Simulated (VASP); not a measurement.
## Dielectric function of NaScSe2

Aim: the dielectric function of NaScSe2 for independent particles, and its static limit with local fields. The cell has space group R-3m. The start is a cell from a database of measured crystal structures.

Method: PBE; plane waves and PAW (Se, Sc_sv, Na_pv), in the first sound run; inputs show where later runs differ, in VASP 6.6.1.

**1. Set-up**

It takes space group R-3m (No. 166, trigonal). Conventional cell: a = 3.919 Å, b = 3.919 Å, c = 20.708 Å, α = 90.00°, β = 90.00°, γ = 120.00°. Se has 3 Sc at 2.72 Å and 3 Na at 2.98 Å nearest. Nearest to Sc lie 6 Se at 2.72 Å. Nearest to Na lie 6 Se at 2.98 Å. Farther neighbours and most contacts between anions are not listed.

**2. Ground state**

The ground state comes first.

The input, INCAR:

```
SYSTEM = NaScSe2
PREC = Accurate
ENCUT = 400
EDIFF = 1E-07
NELM = 100
ISMEAR = 0
SIGMA = 0.05
LREAL = .FALSE.
ALGO = Normal
GGA = PE
NBANDS = 21
LASPH = .TRUE.
LORBIT = 11
LWAVE = .FALSE.
LCHARG = .FALSE.
KPAR = 4
```

The input, POSCAR:

```
NaScSe2
1.0
    1.9595499654      1.1313467000      6.9026700000
   -1.9595499654      1.1313467000      6.9026700000
    0.0000000000     -2.2626934000      6.9026700000
Se Sc Na
2 1 1
Direct
    0.7604200000      0.7604200000      0.7604200000
    0.2395800000      0.2395800000      0.2395800000
    0.5000000000      0.5000000000      0.5000000000
    0.0000000000      0.0000000000      0.0000000000
```

The input, KPOINTS:

```
Automatic mesh
0
Gamma
7 7 7
0 0 0
```

Potentials, in the order of the species: Se, Sc_sv and Na_pv (PBE family, release 64).

Command:

```console
$ mpirun -np 4 vasp_std
```

The program printed:

```text
[banner, memory and clock lines left out]
running    4 mpi-ranks, on    1 nodes
 distrk:  each k-point on    1 cores,    4 groups
 distr:  one band on    1 cores,    1 groups

 POSCAR found type information on POSCAR SeScNa
 POSCAR found :  3 types and       4 ions
 LDA part: xc-table for (Slater+PW92), standard interpolation
 POSCAR, INCAR and KPOINTS ok, starting setup
 FFT: planning ... GRIDC
 FFT: planning ... GRID_SOFT
 FFT: planning ... GRID
 WAVECAR not read
 entering main loop
       N       E                     dE             d eps       ncg     rms          rms(c)
DAV:   1     0.292727362107E+03    0.29273E+03   -0.12810E+04  1992   0.117E+03
DAV:   2     0.577643034599E+01   -0.28695E+03   -0.27923E+03  1936   0.404E+02
DAV:   3    -0.222352063532E+02   -0.28012E+02   -0.26626E+02  2715   0.120E+02
DAV:   4    -0.232767762472E+02   -0.10416E+01   -0.10392E+01  2521   0.239E+01
DAV:   5    -0.233022529969E+02   -0.25477E-01   -0.25467E-01  2699   0.436E+00    0.835E+00
DAV:   6    -0.209692476233E+02    0.23330E+01   -0.56765E+00  2610   0.225E+01    0.335E+00
DAV:   7    -0.209173184573E+02    0.51929E-01   -0.36557E-01  2501   0.376E+00    0.194E+00
DAV:   8    -0.209043190338E+02    0.12999E-01   -0.13762E-01  2265   0.194E+00    0.298E-01
DAV:   9    -0.209040954921E+02    0.22354E-03   -0.20334E-02  2503   0.119E+00    0.222E-01
DAV:  10    -0.209039779758E+02    0.11752E-03   -0.31133E-03  2645   0.697E-01    0.120E-01
DAV:  11    -0.209039359803E+02    0.41996E-04   -0.12102E-03  2548   0.409E-01    0.572E-02
DAV:  12    -0.209039061565E+02    0.29824E-04   -0.19511E-04  2658   0.157E-01    0.231E-02
DAV:  13    -0.209039195210E+02   -0.13364E-04   -0.36876E-05  2428   0.428E-02    0.948E-03
DAV:  14    -0.209039178076E+02    0.17134E-05   -0.86350E-06  2613   0.377E-02    0.206E-03
DAV:  15    -0.209039177395E+02    0.68095E-07   -0.68357E-07  2487   0.682E-03
   1 F= -.20903918E+02 E0= -.20903918E+02  d E =-.551157E-19
```

Run time: 65 s. Hardware: 4 MPI ranks of Intel Xeon Platinum 8259CL at 2.50GHz (Skylake/Cascade Lake), shared host; peak memory 1.4 GiB.

The logs omit lines about the potential files and the build; timing stands in the text.

OUTCAR, selected parts (step 2):

```text
ion  position               nearest neighbor table
   1  0.760  0.760  0.760-   3 2.72   3 2.72   3 2.72
   2  0.240  0.240  0.240-   3 2.72   3 2.72   3 2.72
   3  0.500  0.500  0.500-   2 2.72   1 2.72   2 2.72   2 2.72   1 2.72   1 2.72
   4  0.000  0.000  0.000-

  LATTYP: Found a trigonal (rhomboedric) cell.
 ALAT       =     7.2640646026
 COS(alpha) =     0.8544596941

 Subroutine GETGRP returns: Found 12 space group operations
 (whereof 12 operations were pure point group operations)

The static configuration has the point symmetry D_3d.

 Found     44 irreducible k-points:

   k-points           NKPTS =     44   k-points in BZ     NKDIM =     44   number of bands    NBANDS=     21

   dimension x,y,z NGX =    48 NGY =   48 NGZ =   48
   dimension x,y,z NGXF=    96 NGYF=   96 NGZF=   96

   ENCUT  =  400.0 eV  29.40 Ry    5.42 a.u.  11.85 11.85 11.85*2*pi/ulx,y,z

   NELECT =      30.0000    total number of electrons

 k-points in reciprocal lattice and weights: Automatic mesh
   0.00000000  0.00000000  0.00000000       0.003
   0.14285714  0.00000000  0.00000000       0.017
   0.28571429  0.00000000 -0.00000000       0.017
   0.42857143  0.00000000 -0.00000000       0.017
   0.14285714  0.14285714  0.00000000       0.017
   0.28571429  0.14285714  0.00000000       0.035
   0.42857143  0.14285714  0.00000000       0.035
  -0.42857143  0.14285714  0.00000000       0.035
  -0.28571429  0.14285714  0.00000000       0.035
[...]
0.42857143  0.42857143  0.42857143       0.006
  -0.42857143  0.42857143  0.42857143       0.017

 average (electrostatic) potential at core
       1 -54.4356       2 -54.4356       3 -48.4873       4 -46.3415

 E-fermi :   2.9839

 k-point     1 :       0.0000    0.0000    0.0000
  band No.  band energies     occupation
    ...
     11       0.9378      2.00000
     12       0.9378      2.00000
     13       2.2445      2.00000
     14       2.6853      2.00000
     15       2.6853      2.00000
     16       4.6087      0.00000
     17       4.6087      0.00000
     18       4.8288      0.00000
     19       6.1281      0.00000
     20       6.6368      0.00000
    ...

 k-point     2 :       0.1429    0.0000    0.0000
  band No.  band energies     occupation
    ...
     11       0.4710      2.00000
     12       0.9621      2.00000
     13       1.5861      2.00000
     14       2.3175      2.00000
     15       2.3238      2.00000
     16       4.5911      0.00000
     17       4.9512      0.00000
     18       5.0036      0.00000
     19       6.0414      0.00000
     20       6.5193      0.00000
    ...

 k-point     3 :       0.2857    0.0000   -0.0000
  band No.  band energies     occupation
    ...
     11      -0.1637      2.00000
     12       0.1267      2.00000
     13       0.9904      2.00000
     14       1.8011      2.00000
     15       1.8279      2.00000
     16       4.3795      0.00000
     17       5.3268      0.00000
     18       5.4152      0.00000
     19       6.0496      0.00000
     20       6.4947      0.00000
    ...

  Total        0.5990589      0.5990589      0.6113299      0.0000000      0.0000000      0.0000000
  in kB       10.4534509     10.4534509     10.6675777      0.0000000      0.0000000      0.0000000
  external PRESSURE =      10.5248265 kB  Pullay stress =       0.0000000 kB

  energy-cutoff  :      400.00
  volume of cell :       91.82
      direct lattice vectors                 reciprocal lattice vectors
     1.959549965  1.131346700  6.902670000     0.255160628  0.147317057  0.048290492
    -1.959549965  1.131346700  6.902670000    -0.255160628  0.147317057  0.048290492
     0.000000000 -2.262693400  6.902670000     0.000000000 -0.294634115  0.048290492

 POSITION                                       TOTAL-FORCE (eV/Angst)
 -----------------------------------------------------------------------------------
      0.00000      0.00000     15.74678         0.000000      0.000000     -0.083334
      0.00000      0.00000      4.96123         0.000000     -0.000000      0.083334
      0.00000      0.00000     10.35400        -0.000000      0.000000     -0.000000
      0.00000      0.00000      0.00000         0.000000     -0.000000     -0.000000
 -----------------------------------------------------------------------------------
    total drift:                               -0.000000     -0.000000     -0.000000

  FREE ENERGIE OF THE ION-ELECTRON SYSTEM (eV)
  ---------------------------------------------------
  free  energy   TOTEN  =       -20.9039177395 eV

  energy  without entropy=      -20.9039177395  energy(sigma->0) =      -20.90391774

 total charge
# of ion       s       p       d       tot
------------------------------------------
    1        1.439   2.477   0.012   3.928
    2        1.439   2.477   0.012   3.928
    3        2.184   6.152   0.959   9.295
    4        0.051   5.982   0.000   6.032
--------------------------------------------------
tot          5.112  17.088   0.982  23.183

[... 3 further parts left out ...]
```

The gap is read on the k-mesh alone, so it is an upper bound where the band edges lie off the mesh.

Numbers from this step:

```
free energy (TOTEN)            : -20.90 eV
Fermi energy                   : 2.984 eV
pressure                       : 1.052 GPa
gap on the k-mesh              : 1.287 eV
least direct gap on the k-mesh : 1.923 eV
```

The cell has a gap of 1.29 eV on this mesh. Spin-orbit coupling is left out, which can shift or reorder these edges. Forces of up to 0.083 eV/Å remain in these settings.

**3. Spectrum**

LOPTICS sums the direct transitions; the mesh is finer and NBANDS larger than for the ground state.

Changes to INCAR since step 2:

```diff
@@ -10,5 +10,4 @@
 GGA = PE
-NBANDS = 21
+NBANDS = 56
 LASPH = .TRUE.
-LORBIT = 11
 LWAVE = .FALSE.
@@ -16 +15,4 @@
 KPAR = 4
+LOPTICS = .TRUE.
+NEDOS = 2000
+CSHIFT = 0.15
```

POSCAR is that of step 2.

The input, KPOINTS:

```
Automatic mesh
0
Gamma
9 9 9
0 0 0
```

Command:

```console
$ mpirun -np 4 vasp_std
```

The program printed:

```text
[... set-up lines as in an earlier step ...]
 entering main loop
       N       E                     dE             d eps       ncg     rms          rms(c)
DAV:   1     0.288076019245E+03    0.28808E+03   -0.96386E+03  9824   0.437E+02
DAV:   2     0.122386747334E+01   -0.28685E+03   -0.26476E+03  9632   0.182E+02
DAV:   3    -0.227731470818E+02   -0.23997E+02   -0.23397E+02 11216   0.542E+01
DAV:   4    -0.232926440743E+02   -0.51950E+00   -0.51835E+00 11688   0.850E+00
DAV:   5    -0.233027353248E+02   -0.10091E-01   -0.10090E-01 11104   0.127E+00    0.835E+00
DAV:   6    -0.209846652902E+02    0.23181E+01   -0.10867E+00 13560   0.843E+00    0.324E+00
DAV:   7    -0.209159967537E+02    0.68669E-01   -0.21702E-01 14184   0.141E+00    0.201E+00
DAV:   8    -0.209091159890E+02    0.68808E-02   -0.32913E-02 14088   0.916E-01    0.468E-01
DAV:   9    -0.209079737767E+02    0.11422E-02   -0.16691E-02 14000   0.890E-01    0.341E-01
DAV:  10    -0.209059405288E+02    0.20332E-02   -0.57270E-03 12776   0.601E-01    0.160E-01
DAV:  11    -0.209054372409E+02    0.50329E-03   -0.91584E-04 14464   0.202E-01    0.671E-02
DAV:  12    -0.209054467901E+02   -0.95492E-05   -0.10002E-04 12096   0.297E-02    0.223E-02
DAV:  13    -0.209054476713E+02   -0.88121E-06   -0.66896E-06 12592   0.130E-02    0.649E-03
DAV:  14    -0.209054484873E+02   -0.81597E-06   -0.83024E-07 14424   0.457E-03    0.137E-03
DAV:  15    -0.209054484601E+02    0.27240E-07   -0.14045E-07 10120   0.137E-03
   1 F= -.20905448E+02 E0= -.20905448E+02  d E =-.116077E-13
 optical routines
 imaginary and real dielectric function
 recalculating local potential from charge density
 direction            1
 direction            2
 direction            3
```

Run time: 4.3 min. Hardware: 4 MPI ranks; peak memory 2.6 GiB.

From OUTCAR (step 3):

```text
The static configuration has the point symmetry D_3d.

 Found     85 irreducible k-points:

   k-points           NKPTS =     85   k-points in BZ     NKDIM =     85   number of bands    NBANDS=     56

   NELECT =      30.0000    total number of electrons

 E-fermi :   2.9233

 k-point     1 :       0.0000    0.0000    0.0000
  band No.  band energies     occupation
    ...
     11       0.9376      2.00000
     12       0.9376      2.00000
     13       2.2438      2.00000
     14       2.6845      2.00000
     15       2.6845      2.00000
     16       4.6097      0.00000
     17       4.6097      0.00000
     18       4.8299      0.00000
     19       6.1277      0.00000
     20       6.6374      0.00000
    ...

 k-point     2 :       0.1111    0.0000    0.0000
  band No.  band energies     occupation
    ...
     11       0.6231      2.00000
     12       0.9532      2.00000
     13       1.9374      2.00000
     14       2.3250      2.00000
     15       2.4446      2.00000
     16       4.6215      0.00000
     17       4.8413      0.00000
     18       4.9370      0.00000
     19       6.1439      0.00000
     20       6.5552      0.00000
    ...

  Total        0.5897851      0.5897851      0.6161737      0.0000000     -0.0000000      0.0000000
  in kB       10.2916251     10.2916251     10.7521009      0.0000000     -0.0000000      0.0000000
  external PRESSURE =      10.4451170 kB  Pullay stress =       0.0000000 kB

 POSITION                                       TOTAL-FORCE (eV/Angst)
 -----------------------------------------------------------------------------------
      0.00000      0.00000     15.74678        -0.000000     -0.000000     -0.084225
      0.00000      0.00000      4.96123        -0.000000      0.000000      0.084225
      0.00000      0.00000     10.35400        -0.000000      0.000000     -0.000000
      0.00000      0.00000      0.00000         0.000000      0.000000      0.000000
 -----------------------------------------------------------------------------------
    total drift:                               -0.000000     -0.000000     -0.000000

  FREE ENERGIE OF THE ION-ELECTRON SYSTEM (eV)
  ---------------------------------------------------
  free  energy   TOTEN  =       -20.9054484601 eV

  energy  without entropy=      -20.9054484601  energy(sigma->0) =      -20.90544846

 plasma frequency squared (from intraband transitions) (eV^2)
  --------------------------------------------------------------------------------------
       0.000       0.000       0.000
       0.000       0.000      -0.000
       0.000      -0.000       0.000

[... 6 parts as in an earlier step ...]

[... 6 further parts left out ...]
```

These are independent-particle spectra without excitons or local fields, and fine structure depends on the mesh and on CSHIFT.

Numbers from this step:

```
free energy (TOTEN)            : -20.91 eV
Fermi energy                   : 2.923 eV
pressure                       : 1.045 GPa
gap on the k-mesh              : 1.277 eV
least direct gap on the k-mesh : 1.925 eV
```

The imaginary dielectric function has structure finer than the step of the table below, so its rows give means over 1 eV, whole bins alone (the curve runs from 0 to 25.0 eV). Peaks (eV: height): xx 2.5: 11.0, 4.2: 9.61, 7.3: 4.94; zz 4.3: 9.56, 7.2: 7.76.

Absorption under the direct gap is the tail of the CSHIFT broadening, and fine structure depends on the mesh. The imaginary dielectric function by photon energy; means over each step:

| photon energy (eV) | xx | zz |
| --- | --- | --- |
| 1 | 0.318 | 0.119 |
| 2 | 4.80 | 0.951 |
| 3 | 7.37 | 4.62 |
| 4 | 8.25 | 7.29 |
| 5 | 7.48 | 7.04 |
| 6 | 4.39 | 6.02 |
| 7 | 4.38 | 6.77 |
| 8 | 4.38 | 3.79 |
| 9 | 3.79 | 2.95 |
| 10 | 2.87 | 2.87 |
| 11 | 2.25 | 2.47 |
| 12 | 1.40 | 1.65 |
| 13 | 0.948 | 0.941 |
| 14 | 0.713 | 0.758 |
| 15 | 0.545 | 0.558 |
| 16 | 0.424 | 0.511 |
| 17 | 0.310 | 0.395 |
| 18 | 0.293 | 0.298 |
| 19 | 0.241 | 0.222 |
| 20 | 0.213 | 0.167 |
| 21 | 0.149 | 0.132 |
| 22 | 0.135 | 0.131 |
| 23 | 0.0978 | 0.101 |
| 24 | 0.0870 | 0.0879 |

The real dielectric function by photon energy:

| photon energy (eV) | xx | zz |
| --- | --- | --- |
| 0.0 | 8.67 | 6.85 |
| 0.5 | 8.84 | 6.93 |
| 1.0 | 9.43 | 7.19 |
| 1.5 | 10.9 | 7.71 |
| 2.0 | 13.5 | 8.82 |
| 2.5 | 9.39 | 10.5 |
| 3.0 | 5.76 | 7.85 |
| 3.5 | 6.39 | 7.88 |
| 4.0 | 6.09 | 8.32 |
| 4.5 | 2.30 | 3.27 |
| 5.0 | 1.03 | 2.96 |
| 5.5 | -0.304 | 2.40 |
| 6.0 | -0.351 | 1.51 |
| 6.5 | 1.21 | 2.02 |
| 7.0 | 1.54 | 1.42 |
| 7.5 | 0.250 | -2.48 |
| 8.0 | 0.425 | -1.68 |
| 8.5 | -0.422 | -0.614 |
| 9.0 | -1.01 | -0.556 |
| 9.5 | -0.867 | -0.417 |
| 10.0 | -1.02 | -0.365 |
| 10.5 | -1.06 | -0.853 |
| 11.0 | -1.15 | -0.901 |
| 11.5 | -1.28 | -1.11 |
| 12.0 | -1.08 | -1.38 |
| 12.5 | -0.941 | -1.05 |
| 13.0 | -0.651 | -0.650 |
| 13.5 | -0.599 | -0.595 |
| 14.0 | -0.435 | -0.381 |
| 14.5 | -0.344 | -0.365 |
| 15.0 | -0.232 | -0.240 |
| 15.5 | -0.114 | -0.0735 |
| 16.0 | -0.140 | -0.0979 |
| 16.5 | -0.00349 | -0.0205 |
| 17.0 | 0.124 | 0.0140 |
| 17.5 | 0.179 | 0.0862 |
| 18.0 | 0.179 | 0.112 |
| 18.5 | 0.258 | 0.200 |
| 19.0 | 0.312 | 0.255 |
| 19.5 | 0.345 | 0.292 |
| 20.0 | 0.354 | 0.362 |
| 20.5 | 0.390 | 0.401 |
| 21.0 | 0.458 | 0.460 |
| 21.5 | 0.492 | 0.503 |
| 22.0 | 0.524 | 0.535 |
| 22.5 | 0.542 | 0.553 |
| 23.0 | 0.595 | 0.585 |
| 23.5 | 0.628 | 0.633 |
| 24.0 | 0.654 | 0.654 |
| 24.5 | 0.690 | 0.690 |

[end of part 1 of 3]

[Lines on the potential files, build, host, timing and source positions are cut from VASP's logs without a mark.]

[Logs are printed without paths, hosts, clocks, repeated set-up lines and the standing remarks that a program may print on its own settings, such as how far it seeks lower states.]

[Hosts, paths, dates, database ids (printed as entryN), source tags and the programs' standing remarks are cut or masked in the printed files.]
